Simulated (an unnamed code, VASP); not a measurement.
**Ba2CoWO6 in two plane-wave programs**

Wanted: the spread between two codes on one cell, functional and k mesh.

Main program and level: unnamed code; plane waves, with VASP 6.6.1 beside it; single point at PBE, DFT+U.

### Step 1. The structure

Symmetry: Fm-3m, No. 225, cubic system. Conventional cell: a = 8.108 Å, b = 8.108 Å, c = 8.108 Å, α = 90.00°, β = 90.00°, γ = 90.00°. Nearest to Ba lie 12 O at 2.87 Å. Nearest to Co lie 6 O at 2.13 Å. W has 6 O at 1.93 Å nearest. Nearest to O lie 1 W at 1.93 Å and 1 Co at 2.13 Å and 4 Ba at 2.87 Å. Farther neighbours and most contacts between anions are not listed.

Structure file:

```cif
data_structure
_symmetry_space_group_name_H-M 'Fm-3m'
_symmetry_Int_Tables_number 225
_cell_length_a 8.1080
_cell_length_b 8.1080
_cell_length_c 8.1080
_cell_angle_alpha 90.000
_cell_angle_beta 90.000
_cell_angle_gamma 90.000
_cell_volume 533.02
loop_
_atom_site_label
_atom_site_type_symbol
_atom_site_symmetry_multiplicity
_atom_site_Wyckoff_symbol
_atom_site_fract_x
_atom_site_fract_y
_atom_site_fract_z
_atom_site_occupancy
Ba1 Ba 8 c 0.25000 0.75000 0.75000 1
Co1 Co 4 a 0.00000 0.00000 0.00000 1
W1 W 4 b 0.50000 0.00000 0.00000 1
O1 O 24 e 0.26250 0.00000 0.00000 1
```

### Step 2. The unnamed code: single point, PBE, DFT+U

The unnamed code runs on its default PAW (the set named soft_2) files.

With cell and atoms fixed, the geometry can't cause a difference; cores, projectors, grids and the points listed under the comparison can.

Contents of input.yaml:

```yaml
crystal:
  lattice:
    - [0.0, 4.053995, 4.053995]
    - [4.053995, 0.0, 4.053995]
    - [4.053995, 4.053995, 0.0]
  atoms:
    - { symbol: Ba, position: [0.25, 0.25, 0.25] }
    - { symbol: Ba, position: [0.75, 0.75, 0.75] }
    - { symbol: Co, position: [0.0, 0.0, 0.0], spin: 3.0 }
    - { symbol: W, position: [0.5, 0.5, 0.5] }
    - { symbol: O, position: [0.7375, 0.2625, 0.2625] }
    - { symbol: O, position: [0.2625, 0.7375, 0.2625] }
    - { symbol: O, position: [0.2625, 0.7375, 0.7375] }
    - { symbol: O, position: [0.7375, 0.2625, 0.7375] }
    - { symbol: O, position: [0.2625, 0.2625, 0.7375] }
    - { symbol: O, position: [0.7375, 0.7375, 0.2625] }
hamiltonian:
  xc: pbe
  pseudopotentials: { kind: paw }
  hubbard: { sites: [{ species: Co, l: d, u_eff: 3.5 }] }
magnetization:
  spin_polarized: true
kpoints:
  mp_grid: { grid: [6, 6, 6] }
scf:
  occupations: { method: fermi_dirac, width: 0.05 }
  n_extra_bands: 9
output:
  forces: true
  stress: true
  eigenvalues: true
  write_density: true
  write_potential: true
  elf: true
  volumetric_format: npy
```

Started as:

```console
$ dft run input.yaml --threads 8 --pin off --max-ram 18432MiB --backend cpu --events-out ev --progress --plain --runs-dir out
```

Numbers of over 12 decimals in the logs are rounded to 6 here.

The program printed:

```text
Warning: the band count 53 (scf.n_extra_bands) hosts the net moment |M| = 3.0000 μB (N_el = 87) but caps the reachable moment at 2·n_bands − N_el = 19.0000 μB, below the 55 bands that the automatic rule leaves for it — a moment growing past the seed, or the majority channel's smearing tail, pins there with fewer empty majority states than that count leaves; raise or omit scf.n_extra_bands unless the cap is intended
Ba: projections on atomic orbitals take those of the free atom [Kr 4d10] 5s2 5p6 6s2, of charge +0.00 (hamiltonian.pseudopotentials.projection_atoms); the dataset's partial waves leave at most 9.7e-6 of an orbital's norm unspanned inside its sphere
Co: projections on atomic orbitals take those of the free atom [Ne] 3s2 3p6 3d7 4s2, of charge +0.00 (hamiltonian.pseudopotentials.projection_atoms); the dataset's partial waves leave at most 1.4e-6 of an orbital's norm unspanned inside its sphere
W: projections on atomic orbitals take those of the free atom [Kr 4d10 4f14] 5s2 5p6 5d4 6s2, of charge +0.00 (hamiltonian.pseudopotentials.projection_atoms); the dataset's partial waves leave at most 6.5e-5 of an orbital's norm unspanned inside its sphere
O: projections on atomic orbitals take those of the free atom [He] 2s2 2p4, of charge +0.00 (hamiltonian.pseudopotentials.projection_atoms); the dataset's partial waves leave at most 1.9e-8 of an orbital's norm unspanned inside its sphere
scf.n_extra_bands = 9 over 44 filled bands (N_el = 87.0): the run solves 53 bands
Engine: dft, aarch64-unknown-linux-gnu
Pseudopotentials: kind: paw
Pseudopotential: Ba, paw, valence charge 10, recommended cutoff 420 eV (normal), Ba.paw
Pseudopotential: Co, paw, valence charge 17, recommended cutoff 420 eV (normal), Co.paw
Pseudopotential: W, paw, valence charge 14, recommended cutoff 420 eV (normal), W.paw
Pseudopotential: O, paw, valence charge 6, recommended cutoff 420 eV (normal), O.paw
Functional definition: PBE
  parameter kappa = 0.804
  parameter beta = 0.066725
  exchange = pbe_x(kappa = kappa, mu = beta*pi^2/3)
  correlation = pbe_c(beta = beta)
Crystal: 10 atoms, lattice volume = 133.254 Å³
Basis set: ecut = 420 eV, 2637 PW (Γ), exchange–correlation on 80×80×80 points (8 copies of the dense FFT grid, shifted against one another)
Bands: 53, of which v1, the nominal top of the filled ones, is band 44 counted from 1 (43 counted from 0)
Symmetry: 48 space group operations
Space group: Fm-3m (ITA 225), of the structure as read, at distance tolerance 5.1e-5 Å
Magnetic group: BNS 225.116 (UNI 1618), of the structure as read, at distance tolerance 5.1e-5 Å
k-points: 16 of 216
Non-local potential: Ba, projectors of the file, l = 0: 3, l = 1: 2, l = 2: 2, l = 3: 2
Non-local potential: Co, projectors of the file, l = 0: 3, l = 1: 2, l = 2: 3, l = 3: 1
Non-local potential: W, projectors of the file, l = 0: 3, l = 1: 2, l = 2: 2, l = 3: 1
Non-local potential: O, projectors of the file, l = 0: 2, l = 1: 2, l = 2: 1
PAW form: soft (Blöchl's): semilocal exchange-correlation on the pseudo side does not see the compensation charge
PAW one-centre angular grid: Ba, 194 points (default); XC on 64 Gauss nodes
PAW one-centre angular grid: Co, 590 points (default); XC on 64 Gauss nodes
PAW one-centre angular grid: W, 590 points (default); XC on 64 Gauss nodes
PAW one-centre angular grid: O, 110 points (default); XC on 64 Gauss nodes
Initial density: superposition of atomic densities (chi_scale 0.1, normalization cell, long waves kept (reshape's long-wave potential 0.01 eV rms))
Starting moments: Σ|m| = 3 μB on 1 of 10 sites
Initial wavefunctions: pseudopotential atomic-orbital guess
Functional: x = pbe(κ = 0.804, μ = 0.219515), c = pbe(β = 0.066725)
SCF iter   1: F=—  HF=-30833.433526 eV  |F-HF|=—  |Δ(HF+E_count)|=         —  Δρ=2.19e-1 (↑5.68e-2 ↓2.19e-1)  dr2=1.11e2  dr2_m=9.74e0  M=1.066 μB ∫|m|=1.084 μB  β_m=0.30  ethr=3.10e-3  ⟨swp⟩=11.0  Hψ=8700  notcnv=0
preconditioner: auto → Kerker (q_TF=auto, 2.541 Å⁻¹)  [metal: Δε(μ)=0.011 eV  Ē_g=12.131 eV  σ=0.050 eV  W_gap=0.06  n_scr=26 (ndim 8)  ℏωp=26.3 eV  f_vac=0.000  D(μ)=9.92/eV (n_scr^D=112)]
spin=Collinear: Kerker preconditioning applied to the charge; magnetization (m = ρ↑ − ρ↓) channel mixes plain (no charge-response kernel on spin).
SCF iter   2: F=—  HF=-30825.112673 eV  |F-HF|=—  |Δ(HF+E_count)|=    8.32e0  Δρ=7.76e-2 (↑4.10e-2 ↓7.76e-2)  dr2=1.75e1  dr2_m=1.05e0  M=3.000 μB ∫|m|=3.082 μB  β_m=1.00  ethr=3.10e-3  ⟨swp⟩=4.4  Hψ=4359  notcnv=0  defer=80
SCF iter   3: F=—  HF=-30822.436410 eV  |F-HF|=—  |Δ(HF+E_count)|=    2.68e0  Δρ=2.86e-2 (↑2.86e-2 ↓2.77e-2)  dr2=8.28e0  dr2_m=7.25e-3  M=3.000 μB ∫|m|=3.082 μB  β_m=0.30  ethr=3.10e-3  ⟨swp⟩=3.6  Hψ=3895  notcnv=0  defer=96
SCF iter   4: F=—  HF=-30821.348401 eV  |F-HF|=—  |Δ(HF+E_count)|=    1.09e0  Δρ=2.34e-2 (↑1.86e-2 ↓2.34e-2)  dr2=1.92e0  dr2_m=1.51e-2  M=2.999 μB ∫|m|=3.079 μB  β_m=0.30  ethr=3.10e-3  ⟨swp⟩=4.7  Hψ=4348  notcnv=0  defer=116
SCF iter   5: F=—  HF=-30821.441027 eV  |F-HF|=—  |Δ(HF+E_count)|=   9.26e-2  Δρ=3.22e-2 (↑1.61e-2 ↓3.22e-2)  dr2=2.24e0  dr2_m=1.04e-1  M=3.000 μB ∫|m|=3.238 μB  β_m=1.00  ethr=2.20e-3  ⟨swp⟩=3.8  Hψ=4222  notcnv=0  defer=105
[...]
SCF iter   9: F=-30822.087254 eV  HF=-30822.087254 eV  |F-HF|=2.24e-8  |Δ(HF+E_count)|=  7.28e-12  Δρ=3.10e-6 (↑2.30e-6 ↓3.10e-6)  dr2=2.45e-8  dr2_m=1.03e-9  M=3.000 μB ∫|m|=3.052 μB  ethr=2.80e-11  ⟨swp⟩=2.3  Hψ=10161  notcnv=0
SCF 2 converged in 9 iterations: F = -30822.087254 eV  dr2 = 2.45e-8
iter 1 solved again at ethr=7.84e-8 eV; its pass at ethr=3.10e-3 eV (dr2=6.82e-5 eV) is discarded
SCF iter   1: F=—  HF=-30822.087254 eV  |F-HF|=—  |Δ(HF+E_count)|=         —  Δρ=3.22e-6 (↑2.22e-6 ↓3.22e-6)  dr2=2.72e-8  dr2_m=1.11e-9  M=3.000 μB ∫|m|=3.052 μB  β_m=0.30  ethr=7.84e-8  ⟨swp⟩=3.8  Hψ=27914  notcnv=0
preconditioner: auto → Resta (q_TF=auto, 2.541 Å⁻¹)  ε∞=5.5  [insulator: Δε(μ)=1.934 eV  Ē_g=12.845 eV  σ=0.050 eV  W_gap=1.00  n_scr=26 (ndim 8)  ℏωp=27.1 eV  f_vac=0.000  D(μ)=0.00/eV (n_scr^D=0)  ε∞_Penn≈5.5]
spin=Collinear: Resta preconditioning applied to the charge; magnetization (m = ρ↑ − ρ↓) channel mixes plain (no charge-response kernel on spin).
iter 2 met the thresholds in force, and the SCF goes on: an eigenvalue changes by 0.08 meV, over its tolerance of 0.06 meV (output.eigenvalues, Limitations)
SCF iter   2: F=-30822.087254 eV  HF=-30822.087254 eV  |F-HF|=1.03e-9  |Δ(HF+E_count)|=  9.39e-10  Δρ=1.49e-6 (↑6.49e-7 ↓1.49e-6)  dr2=3.02e-9  dr2_m=6.55e-10  M=3.000 μB ∫|m|=3.052 μB  β_m=0.35  ethr=3.12e-11  ⟨swp⟩=15.6  Hψ=29909  notcnv=0
SCF iter   3: F=-30822.087254 eV  HF=-30822.087254 eV  |F-HF|=3.93e-10  |Δ(HF+E_count)|=  4.15e-10  Δρ=1.17e-6 (↑2.32e-7 ↓1.17e-6)  dr2=8.76e-10  dr2_m=4.40e-10  M=3.000 μB ∫|m|=3.052 μB  ethr=3.47e-12  ⟨swp⟩=5.9  Hψ=20260  notcnv=0
SCF 3 converged in 3 iterations: F = -30822.087254 eV  dr2 = 8.76e-10
Symmetry: 4 space group operations
k-points: 68 of 216
Initial wavefunctions: those read from a saved state, or passed on in memory by an earlier step or the calling program
iter 1 solved again at ethr=1.01e-12 eV; its pass at ethr=1.15e-6 eV (dr2=8.76e-10 eV) is discarded
SCF iter   1: F=—  HF=-30822.087254 eV  |F-HF|=—  |Δ(HF+E_count)|=         —  Δρ=1.17e-6 (↑2.32e-7 ↓1.17e-6)  dr2=8.76e-10  dr2_m=4.40e-10  M=3.000 μB ∫|m|=3.052 μB  ethr=1.01e-12  ⟨swp⟩=1.0  Hψ=33932  notcnv=0
spin=Collinear: Resta preconditioning applied to the charge; magnetization (m = ρ↑ − ρ↓) channel mixes plain (no charge-response kernel on spin).
SCF iter   2: F=—  HF=-30822.087254 eV  |F-HF|=—  |Δ(HF+E_count)|=   4.81e-8  Δρ=1.54e-5 (↑8.99e-6 ↓1.54e-5)  dr2=6.94e-7  dr2_m=2.28e-8  M=3.000 μB ∫|m|=3.052 μB  ethr=1.15e-6  ⟨swp⟩=1.0  Hψ=19584  notcnv=0
SCF iter   3: F=-30822.087254 eV  HF=-30822.087254 eV  |F-HF|=1.16e-9  |Δ(HF+E_count)|=   4.71e-8  Δρ=6.31e-7 (↑6.31e-7 ↓5.86e-7)  dr2=1.51e-9  dr2_m=1.40e-10  M=3.000 μB ∫|m|=3.052 μB  ethr=1.15e-10  ⟨swp⟩=2.0  Hψ=15465  notcnv=0
an SCF along what the orbitals of the run's state read of its open shells (or to have them read: on a GPU, or by another smearing), with 44 of the crystal's symmetry operations given up (68 k-points in place of 16), reached no lower state that the run goes on to. This is no proof of a minimum
SCF converged after 3 iterations
an eigenvalue changed by more than its tolerance at an iteration that met the thresholds in force, so the SCF went on 1 time: the last check found none over its tolerance
Magnetization: 3.0000 μB (45.0000 up, 42.0000 down)
Absolute magnetization: 3.0502 μB (∫|ρ↑−ρ↓|, with the PAW one-centre terms)
Spin contamination: 0.0065 ħ² per cell (⟨S²⟩ above its minimum at these occupations)
Per-site moments (μB) at R_I (Å): [(-0.00131126, 1.183214), (-0.00131126, 1.183214), (2.604593, 0.877943), (0.015776, 0.794330), (0.035992, 0.794330), (0.035992, 0.794330), (0.035992, 0.794330), (0.035992, 0.794330), (0.035992, 0.794330), (0.035992, 0.794330)]
Free energy (F): -30822.087254 eV
Harris-Foulkes:  -30822.087254 eV  (|F-HF|=3.93e-10)
Internal energy: -30822.087254 eV  (E = F + TS)
E sigma→0 (E₀):  -30822.087254 eV
Fermi energy:    11.954953 eV
--- Per-component energies (eV) ---
  E_band       = -514.618666
  E_kinetic    = 2284.507439
  E_local      = -7513.106963  (includes V_loc(G=0)·N_el)
  E_nonlocal   = 864.401392
  E_hartree    = 3020.772893
  E_xc         = -1205.625730
  E_vxc        = -1281.021784  (∫ρ·V_xc dr)
  E_hubbard    = 0.560858  (on-site DFT+U / exact-exchange correction)
  E_vhub       = -11.557685  (the Hubbard potential's part of the band-sum identity)
  E_paw        = -21478.960215  (= ΣΔE_a)
  E_vpaw       = -899.400090  (= ΣTr[D̂ρ^β])
  E_aug_tail   = 0.014432  (compensation charges beyond the density's cutoff)
  E_ewald      = -6794.651359
  E_smearing   = -0.000000  (= −TS)
  E_closure    = -0.000000  (closes the sum)
  Σ components = -30822.087254   (vs F -30822.087254, Δ=0.00e0)
--- Forces (eV/Å), atoms counted from 1 ---
  atom   1  Ba     0.03033242     0.03033242     0.03033242
  atom   2  Ba    -0.03033242    -0.03033242    -0.03033242
  atom   3  Co     0.00000000    -0.00000000    -0.00000000
  atom   4  W      0.00000000    -0.00000000    -0.00000000
  atom   5  O     -0.28012437    -0.01363420    -0.01363420
  atom   6  O     -0.01363420    -0.28012437    -0.01363420
  atom   7  O      0.28012437     0.01363420     0.01363420
  atom   8  O      0.01363420     0.28012437     0.01363420
  atom   9  O     -0.01363420    -0.01363420    -0.28012437
  atom  10  O      0.01363420     0.01363420     0.28012437
  max |Σ_I F_I| component: 5.38e-17 eV/Å
--- Stress (GPa, compression-positive) ---
        4.779484       0.175953       0.175953
        0.175953       4.779484       0.175953
        0.175953       0.175953       4.779484
  P = ⅓ Tr σ = 4.7795 GPa (47.795 kbar)
--- Band table (eV; the first three rows and the last of 64) ---
  k-point 0 ↑: bands = [... 40 lower, 10.0614, 10.0614, 10.3842, 10.3842, 10.3989, 13.9905, 14.0516, 14.0516, ... 5 higher]
  k-point 1 ↑: bands = [... 40 lower, 10.1589, 10.1735, 10.3128, 10.3482, 10.3605, 14.0224, 14.0513, 14.0791, ... 5 higher]
  k-point 2 ↑: bands = [... 40 lower, 9.9409, 9.9572, 10.1313, 10.7073, 10.7187, 14.0128, 14.0665, 14.0874, ... 5 higher]
  k-point 31 ↓: bands = [... 40 lower, 10.4114, 10.4114, 13.8416, 14.0202, 14.0928, 14.0928, 15.0815, 15.0815, ... 5 higher]
Occupation matrices written to <dir>
```

It took 1.9 min on 8 threads of Arm Neoverse N1, shared host; peak memory 2.7 GiB; 15 min of CPU time.

Reading the cycles: dr2 is the Hartree energy of the density residual (eV), the measure of convergence; HF is the Harris–Foulkes estimate of the energy, which meets the free energy F at convergence.

The run ends at a pressure of 4.78 GPa, with forces up to 0.28 eV/Å.

(Part 1 of 2 ends here.)

[Lines on the potential files, build, host, timing and source positions are cut from VASP's logs without a mark.]

[Logs are printed without paths, hosts, clocks, repeated set-up lines and the standing remarks that a program may print on its own settings, such as how far it seeks lower states.]

[Hosts, paths, dates, database ids (printed as entryN), source tags and the programs' standing remarks are cut or masked in the printed files.]
